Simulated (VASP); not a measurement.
# BiBrO (P1) in VASP: a series of runs, part 2 of 2

VASP 6.6.1. Earlier steps stand in the parts before.

## 3. Single point, PBEsol

The input, INCAR:

```
PREC = Accurate
ENCUT = 520
EDIFF = 1E-6
ISMEAR = -1
SIGMA = 0.1551
LREAL = Auto
LASPH = True
NELM = 100
ALGO = Normal
ISIF = 2
LWAVE = False
LCHARG = False
GGA = PS
NBANDS = 99
```

The input, KPOINTS:

```
Automatic mesh
0
Gamma
  2 1 2
  0.5 0 0.5
```

The input, POSCAR:

```
BiBrO
1.0
   -3.9968822639     -3.9968822639      0.0000000000
    0.0000000000      0.0000000000      8.2690599898
   -3.9968822639      7.9937645278      0.0000000000
Bi Br O
6 6 6
Direct
    0.4830220672      0.1551467762      0.4862594238
    0.1845072279      0.1654767291      0.8343634146
    0.8674028333      0.1521518772      0.1554859410
    0.3390447630      0.8162134521      0.1595140807
   -0.0058119467      0.8718739505      0.5173243869
    0.6572479481      0.8406095746      0.8220895979
    0.5541785289      0.6231707118      0.5509300803
    0.1549839664      0.6420977725      0.8231239041
    0.7901629632      0.6419267736      0.1806509722
    0.2940702917      0.3780652219      0.2008031795
   -0.0305108645      0.3834795012      0.4904543601
    0.6532364047      0.3358444616      0.8062264003
    0.6508240244     -0.0303862834      0.3278135090
    0.3385042584      0.0238496274      0.6889255554
    0.0758085044     -0.0197258213      0.0253636026
    0.1579160018     -0.0197244911      0.3472272240
    0.8042028230      0.0234362794      0.6662693130
    0.5597166789     -0.0195771950      0.0098249913
```

Potentials or basis: VASP PAW PBE potentials, release 64 (Bi_d, Br, O).

Run with:

```sh
cat potpaw_PBE.64/Bi_d/POTCAR potpaw_PBE.64/Br/POTCAR potpaw_PBE.64/O/POTCAR > POTCAR
mpirun -np 1 vasp_std > vasp.out
```

OUTCAR:

```text
PREC = Accurate
   ENCUT = 520
   EDIFF = 1E-6
   ISMEAR = -1
   LREAL = Auto
   LASPH = True
   NELM = 100
   ISIF = 2
   GGA = PS

 ion  position               nearest neighbor table
   1  0.483  0.155  0.486-  17 2.29  16 2.36  14 2.46  13 2.47  10 3.05  12 3.10  11 3.33   5 3.66
                             5 3.70   3 3.79   6 3.86
   2  0.185  0.165  0.834-  14 2.13  17 2.49  15 2.51  18 2.68  12 3.08  12 3.25   5 3.63   6 3.81
                             3 3.84
   3  0.867  0.152  0.155-  18 2.30  15 2.37  16 2.42  13 2.71  10 2.98  12 3.34   1 3.79   6 3.83
                             2 3.84   4 3.84   5 3.86
   4  0.339  0.816  0.160-  15 2.09  13 2.30  18 2.50  16 2.61   9 2.88   8 3.20   3 3.84
   5  0.994  0.872  0.517-  16 2.20  13 2.28  17 2.32  14 2.41   8 3.21   7 3.31   2 3.63   1 3.66
                             1 3.70   6 3.79   3 3.86   6 3.88
   6  0.657  0.841  0.822-  18 2.25  14 2.37  17 2.38  15 2.74   7 2.92   8 3.25   8 3.28   5 3.79
                             2 3.81   3 3.83   1 3.86   5 3.88
   7  0.554  0.623  0.551-   6 2.92   5 3.31
   8  0.155  0.642  0.823-   4 3.20   5 3.21   6 3.25   6 3.28
   9  0.790  0.642  0.181-   4 2.88
  10  0.294  0.378  0.201-   3 2.98   1 3.05
  11  0.969  0.383  0.490-   1 3.33
  12  0.653  0.336  0.806-   2 3.08   1 3.10   2 3.25   3 3.34
  13  0.651  0.970  0.328-   5 2.28   4 2.30   1 2.47   3 2.71
  14  0.339  0.024  0.689-   2 2.13   6 2.37   5 2.41   1 2.46
  15  0.076  0.980  0.025-   4 2.09   3 2.37   2 2.51   6 2.74
  16  0.158  0.980  0.347-   5 2.20   1 2.36   3 2.42   4 2.61
  17  0.804  0.023  0.666-   1 2.29   5 2.32   6 2.38   2 2.49
  18  0.560  0.980  0.010-   6 2.25   3 2.30   4 2.50   2 2.68

  LATTYP: Found a base centered orthorhombic cell.
 ALAT       =     5.6524451048
 B/A-ratio  =     3.0000000000
 C/A-ratio  =     1.4629173458

  Lattice vectors:

 A1 = (   7.9937645278,  -3.9968822639,   0.0000000000)
 A2 = (  -3.9968822639,   7.9937645278,   0.0000000000)
 A3 = (   0.0000000000,   0.0000000000,   8.2690599898)

Analysis of symmetry for initial positions (statically):
=====================================================================
 Subroutine PRICEL returns:
 Original cell was already a primitive cell.

 Routine SETGRP: Setting up the symmetry group for a
 base centered orthorhombic supercell.

 Subroutine GETGRP returns: Found  1 space group operations
 (whereof  1 operations were pure point group operations)
 out of a pool of  8 trial point group operations.

The static configuration has the point symmetry C_1 .

Analysis of symmetry for dynamics (positions and initial velocities):
=====================================================================
 Subroutine PRICEL returns:
 Original cell was already a primitive cell.

 Routine SETGRP: Setting up the symmetry group for a
 base centered orthorhombic supercell.

 Subroutine GETGRP returns: Found  1 space group operations
 (whereof  1 operations were pure point group operations)
 out of a pool of  8 trial point group operations.

The dynamic configuration has the point symmetry C_1 .

 Subroutine INISYM returns: Found  1 space group operations
 (whereof  1 operations are pure point group operations),
 and found     1 'primitive' translations

----------------------------------------------------------------------------------------
[... 84 lines left out ...]
 -0.250000  0.000000  0.250000      2.000000
 -0.250000  0.000000  0.000000      2.000000
   k-points           NKPTS =      4   k-points in BZ     NKDIM =      4   number of bands    NBANDS=     99
   number of dos      NEDOS =    301   number of ions     NIONS =     18
   total plane-waves  NPLWV = 188160
   dimension x,y,z NGX =    42 NGY =   64 NGZ =   70
   dimension x,y,z NGXF=    84 NGYF=  128 NGZF=  140
   ions per type =               6   6   6
   NGX,Y,Z   is equivalent  to a cutoff of  12.35, 12.87, 13.02 a.u.
   NGXF,Y,Z  is equivalent  to a cutoff of  24.71, 25.73, 26.04 a.u.
 SYSTEM =  unknown system
   PREC   = accura    normal or accurate (medium, high low for compatibility)
   ISTART =      0    job   : 0-new  1-cont  2-samecut
   ICHARG =      2    charge: 1-file 2-atom 10-const
   ISPIN  =      1    spin polarized calculation?
   LNONCOLLINEAR =      F non collinear calculations
   LSORBIT =      F    spin-orbit coupling
   LASPH  =      T    aspherical Exc in radial PAW
   ENCUT  =  520.0 eV  38.22 Ry    6.18 a.u.  10.51 15.37 16.62*2*pi/ulx,y,z
   NELM   =    100;   NELMIN=  2; NELMDL= -5     # of ELM steps
   EDIFF  = 0.1E-05   stopping-criterion for ELM
   LREAL  =      T    real-space projection
   EDIFFG = 0.1E-04   stopping-criterion for IOM
   NSW    =      0    number of steps for IOM
   IBRION =     -1    ionic relax: 0-MD 1-quasi-New 2-CG
   NFREE  =      0    steps in history (QN), initial steepest desc. (CG)
   ISIF   =      2    stress and relaxation
   ISYM   =      2    0-nonsym 1-usesym 2-fastsym
   POTIM  = 0.5000    time-step for ionic-motion
   TEBEG  =    0.0;   TEEND  =   0.0 temperature during run
   PSTRESS=    0.0 pullay stress
   NELECT =     168.0000    total number of electrons
   NUPDOWN=      -1.0000    fix difference up-down
   EMIN   =  10.00;   EMAX   =-10.00  energy-range for DOS
   EFERMI =   0.00;   METHOD = LEGACY
   ISMEAR =    -1;   SIGMA  =   0.16  broadening in eV -4-tet -1-fermi 0-gaus
   EFERMI_NEDOS =   21; number of points for ismear=-14 and -15
   IALGO  =     38    algorithm
   IMIX   =      4    mixing-type and parameters
     AMIX     =   0.40;   BMIX     =  1.00
     AMIX_MAG =   1.60;   BMIX_MAG =  1.00
  volume/ion in A,a.u.               =      22.02       148.57
  Fermi-wavevector in a.u.,A,eV,Ry     =   1.229810  2.324003 20.577883  1.512432
  Thomas-Fermi vector in A             =   2.364683
   LORBIT       =      0    0 simple, 1 ext, 2 COOP (PROOUT), +10 PAW based schemes
   GGA     = PS    functional components
   LHFCALC =     F    Hartree Fock is set to
   AEXX    =    0.0000 exact exchange contribution
   IVDW    =     0    specifies the selected vdW correction
   LEPSILON=     F    determine dielectric tensor
   LRPA    =     F    only Hartree local field effects (RPA)
 non-spin polarized calculation
  energy-cutoff  :      520.00
  volume of cell :      396.30
 maximum number of plane-waves:     10684
 NGX is ok and might be reduce to    42
   NGX = 21   NGY = 31   NGZ = 33

 number of electron     168.0000011 magnetization

 Free energy of the ion-electron system (eV)
  ---------------------------------------------------
  ext. energy  EPLUGINS =         0.00000000
  ---------------------------------------------------
  free energy    TOTEN  =       -86.41875124 eV

  energy without entropy =      -86.41622073  energy(sigma->0) =      -86.41748599

 E-fermi :   5.0241     XC(G=0):  -9.9488

 val. band max:        3.7504940956   @ k =   0.2500   0.0000   0.2500
 cond. band min:       6.2468609245   @ k =   0.2500   0.0000   0.2500
 fundamental gap:      2.4963668288
 Fermi energy:         5.0240704704

 k-point     1 :       0.2500    0.0000    0.2500
  band No.  band energies     occupation
      1     -19.0742      2.00000
      2     -18.9823      2.00000
      3     -18.9620      2.00000
      4     -18.9082      2.00000
      5     -18.9023      2.00000
      6     -18.7964      2.00000
[... 385 lines left out ...]
     95       8.1195      0.00000
     96       8.2573      0.00000
 [bands above 96 left out]

------------------------ aborting loop because EDIFF is reached ----------------------------------------

  FORCE on cell =-STRESS in cart. coord.  units (eV):
  Direction    XX          YY          ZZ          XY          YZ          ZX
  --------------------------------------------------------------------------------------
  -------------------------------------------------------------------------------------
  Total       -8.3121248     -7.2539507     -9.3112099     -0.2445040      2.4608680      1.6820734
  in kB      -33.6048939    -29.3268266    -37.6440715     -0.9884996      9.9489855      6.8004150
  external PRESSURE =     -33.5252640 kB  Pullay stress =       0.0000000 kB

 VOLUME and BASIS-vectors are now :
 -----------------------------------------------------------------------------
  energy-cutoff  :      520.00
  volume of cell :      396.30
      direct lattice vectors                 reciprocal lattice vectors
    -3.996882264 -3.996882264  0.000000000    -0.166796674 -0.083398337  0.000000000
     0.000000000  0.000000000  8.269059990     0.000000000  0.000000000  0.120932730
    -3.996882264  7.993764528  0.000000000    -0.083398337  0.083398337  0.000000000

 POSITION                                       TOTAL-FORCE (eV/Angst)
 -----------------------------------------------------------------------------------
     -3.87410      1.95646      1.28292         0.089867     -0.379448     -0.396629
     -4.07231      5.93225      1.36834        -0.204270      0.612200     -0.274740
     -4.08837     -2.22399      1.25815        -0.034122      0.417537     -1.688650
     -1.99268     -0.08000      6.74932        -1.402109      0.093410     -0.095418
     -6.04134      0.16172      7.20958         0.936669     -0.217716     -0.908311
     -5.91274      3.94465      6.95105        -0.442751      0.266539      0.274863
[... 10 lines left out ...]
     -5.87730      2.11170      0.19380        -0.991253     -0.403012     -0.470880
     -2.27639     -2.15858      8.10717         0.629704      0.445040      0.639827
 -----------------------------------------------------------------------------------
    total drift:                                0.014191      0.036533     -0.010379

  FREE ENERGIE OF THE ION-ELECTRON SYSTEM (eV)
  ---------------------------------------------------
  free  energy   TOTEN  =       -86.4187512377 eV

  energy  without entropy=      -86.4162207334  energy(sigma->0) =      -86.41748599
```

Wall time 2.3 min (1 thread of Intel Xeon 6975P-C (Granite Rapids), shared host); peak memory 0.47 GiB.

Results:

| Quantity | Value |
| --- | --- |
| Free energy | -86.4188 eV |
| Pressure | -3.4 GPa |
| Largest force | 2.823 eV/Å |
| Band gap on the k mesh | 2.50 eV, direct |

Forces in eV/Å, atoms in the order of the input:
```
Bi   0.090 -0.379 -0.397
Bi  -0.204  0.612 -0.275
Bi  -0.034  0.418 -1.689
Bi  -1.402  0.093 -0.095
Bi   0.937 -0.218 -0.908
Bi  -0.443  0.267  0.275
Br   0.801 -0.121  1.085
Br  -0.616  0.202  0.540
Br  -0.208 -0.742  0.085
Br   0.166 -0.655 -0.601
Br  -0.384  0.021 -1.537
Br  -0.677  0.857 -0.176
O   -0.348  0.710  1.251
O    0.796 -0.595 -0.966
O    1.867 -0.166  2.112
O    0.022 -0.345  1.127
O   -0.991 -0.403 -0.471
O    0.630  0.445  0.640
```

Stress tensor (GPa, compression positive):
```
-3.36 -0.10  0.68
-0.10 -2.93  0.99
 0.68  0.99 -3.76
```

Caveat: the k mesh is coarse (spacing up to 0.76 Å⁻¹), so the values aren't converged; the PAW data sets were made with another functional, which shifts forces and pressure a little; spin-orbit coupling is left out, which as a rule narrows the gap of such compounds by several tenths of an eV. A k mesh can miss the band edges.

## 4. Single point, PBEsol

The input, INCAR:

```
SYSTEM = BiBrO
PREC = Accurate ; ENCUT = 520
EDIFF = 1E-6 ; ISMEAR = -1
SIGMA = 0.1551 ; LREAL = Auto
LASPH = .TRUE. ; NELM = 100
ALGO = Normal ; ISIF = 2
LWAVE = .FALSE. ; LCHARG = .FALSE.
GGA = PS ; NBANDS = 99
```

KPOINTS is that of step 3.

The input, POSCAR:

```
BiBrO
1.0
   -3.9968822639     -3.9968822639      0.0000000000
    0.0000000000      0.0000000000      8.2690599898
   -3.9968822639      7.9937645278      0.0000000000
Bi Br O
6 6 6
Direct
    0.5460993151      0.1626446055      0.5140267333
    0.1645767767      0.1443364786      0.8392711565
    0.8482147107      0.1540967174      0.1774777489
    0.3094472771      0.8283657403      0.1383359904
   -0.0132556652      0.8368174869      0.4848142140
    0.6558073252      0.8604270629      0.8280179687
    0.5166719617      0.6796984188      0.5093059704
    0.1842417710      0.6279045026      0.8512563315
    0.7996598654      0.6548344076      0.0993766242
    0.2320083352      0.4045116379      0.1797215811
    0.0372005787      0.3374211825      0.5425938328
    0.6827018711      0.3199613987      0.8644552859
    0.7074211381      0.0146340697      0.3345189855
    0.2826111100      0.0324734614      0.6533714266
    0.0099147279     -0.0097365360      0.0304732519
    0.2486428841      0.0060515947      0.3199465439
    0.8654395530      0.0119682286      0.6794741052
    0.4810384377     -0.0030274300     -0.0152153594
```

Potentials or basis: VASP PAW PBE potentials, release 64 (Bi_d, Br, O).

Run with:

```sh
cat potpaw_PBE.64/Bi_d/POTCAR potpaw_PBE.64/Br/POTCAR potpaw_PBE.64/O/POTCAR > POTCAR
mpirun -np 1 vasp_std > vasp.out
```

OUTCAR:

```text
SYSTEM = BiBrO
   PREC = Accurate
   ENCUT = 520
   EDIFF = 1E-6
   ISMEAR = -1
   LREAL = Auto
   LASPH = .TRUE.
   NELM = 100
   ISIF = 2
   GGA = PS

 ion  position               nearest neighbor table
   1  0.546  0.163  0.514-  17 2.30  16 2.38  13 2.41  14 2.47  11 3.07  12 3.25  11 3.30   6 3.66
                             5 3.73   2 3.78   3 3.90
   2  0.165  0.144  0.839-  17 2.14  14 2.18  18 2.21  15 2.50  11 2.98  12 3.16  12 3.21   4 3.64
                             6 3.66   6 3.69   1 3.78
   3  0.848  0.154  0.177-  13 2.15  15 2.27  16 2.53  18 2.59  12 2.99  10 2.99   5 3.70   6 3.83
                             4 3.84   1 3.90
[... 626 lines left out ...]
  Total       -3.5343345     -4.3434654     -2.6246497     -0.6948079     -3.0202056      4.5787647
  in kB      -14.2888779    -17.5600943    -10.6111347     -2.8090225    -12.2103181     18.5113802
  external PRESSURE =     -14.1533690 kB  Pullay stress =       0.0000000 kB

 VOLUME and BASIS-vectors are now :
 -----------------------------------------------------------------------------
  energy-cutoff  :      520.00
  volume of cell :      396.30
      direct lattice vectors                 reciprocal lattice vectors
    -3.996882264 -3.996882264  0.000000000    -0.166796674 -0.083398337  0.000000000
     0.000000000  0.000000000  8.269059990     0.000000000  0.000000000  0.120932730
    -3.996882264  7.993764528  0.000000000    -0.083398337  0.083398337  0.000000000

 POSITION                                       TOTAL-FORCE (eV/Angst)
 -----------------------------------------------------------------------------------
     -4.23720      1.92631      1.34492         1.352010      0.183179     -0.584235
     -4.01226      6.05114      1.19353        -0.659167      0.007043      1.589014
     -4.09957     -1.97150      1.27424        -0.900184     -1.060924      0.060030
     -1.78974     -0.13100      6.84981        -1.024493      0.367022      0.394048
     -5.88165     -0.06841      6.91969        -0.714642     -0.095752      1.817604
     -5.93067      3.99780      7.11492         0.141712      0.331082      0.282733
[... 10 lines left out ...]
     -6.17484      1.97250      0.09897         1.879262      0.500148     -1.305571
     -5.85872      5.94948      8.24403        -0.678260      0.575648     -0.646116
 -----------------------------------------------------------------------------------
    total drift:                               -0.014804     -0.029788     -0.023813

  FREE ENERGIE OF THE ION-ELECTRON SYSTEM (eV)
  ---------------------------------------------------
  free  energy   TOTEN  =       -86.0238818741 eV

  energy  without entropy=      -86.0209927438  energy(sigma->0) =      -86.02243731
```

Run time: 2.2 min. Hardware: 1 thread of Intel Xeon 6975P-C (Granite Rapids), shared host; peak memory 0.47 GiB.

What came out:

```
Free energy            : -86.0239 eV
Pressure               : -1.4 GPa
Largest force          : 2.469 eV/Å
Band gap on the k mesh : 2.39 eV, direct
```

Forces on the atoms (eV/Å):
```
Bi   1.352  0.183 -0.584
Bi  -0.659  0.007  1.589
Bi  -0.900 -1.061  0.060
Bi  -1.024  0.367  0.394
Bi  -0.715 -0.096  1.818
Bi   0.142  0.331  0.283
Br  -0.052 -0.119 -0.044
Br   0.630 -0.603  0.853
Br  -0.534  0.984  0.385
Br  -1.101 -0.259 -1.001
Br   0.608 -0.425  0.647
Br   0.694 -0.366 -0.022
O   -0.997  0.710 -1.221
O   -1.021 -1.533 -1.644
O    1.885 -0.807  0.212
O    0.492  1.610  0.228
O    1.879  0.500 -1.306
O   -0.678  0.576 -0.646
```

Caveat: the k mesh is coarse (spacing up to 0.76 Å⁻¹), so the values aren't converged; the PAW data sets were made with another functional, which shifts forces and pressure a little; spin-orbit coupling is left out, which as a rule narrows the gap of such compounds by several tenths of an eV.
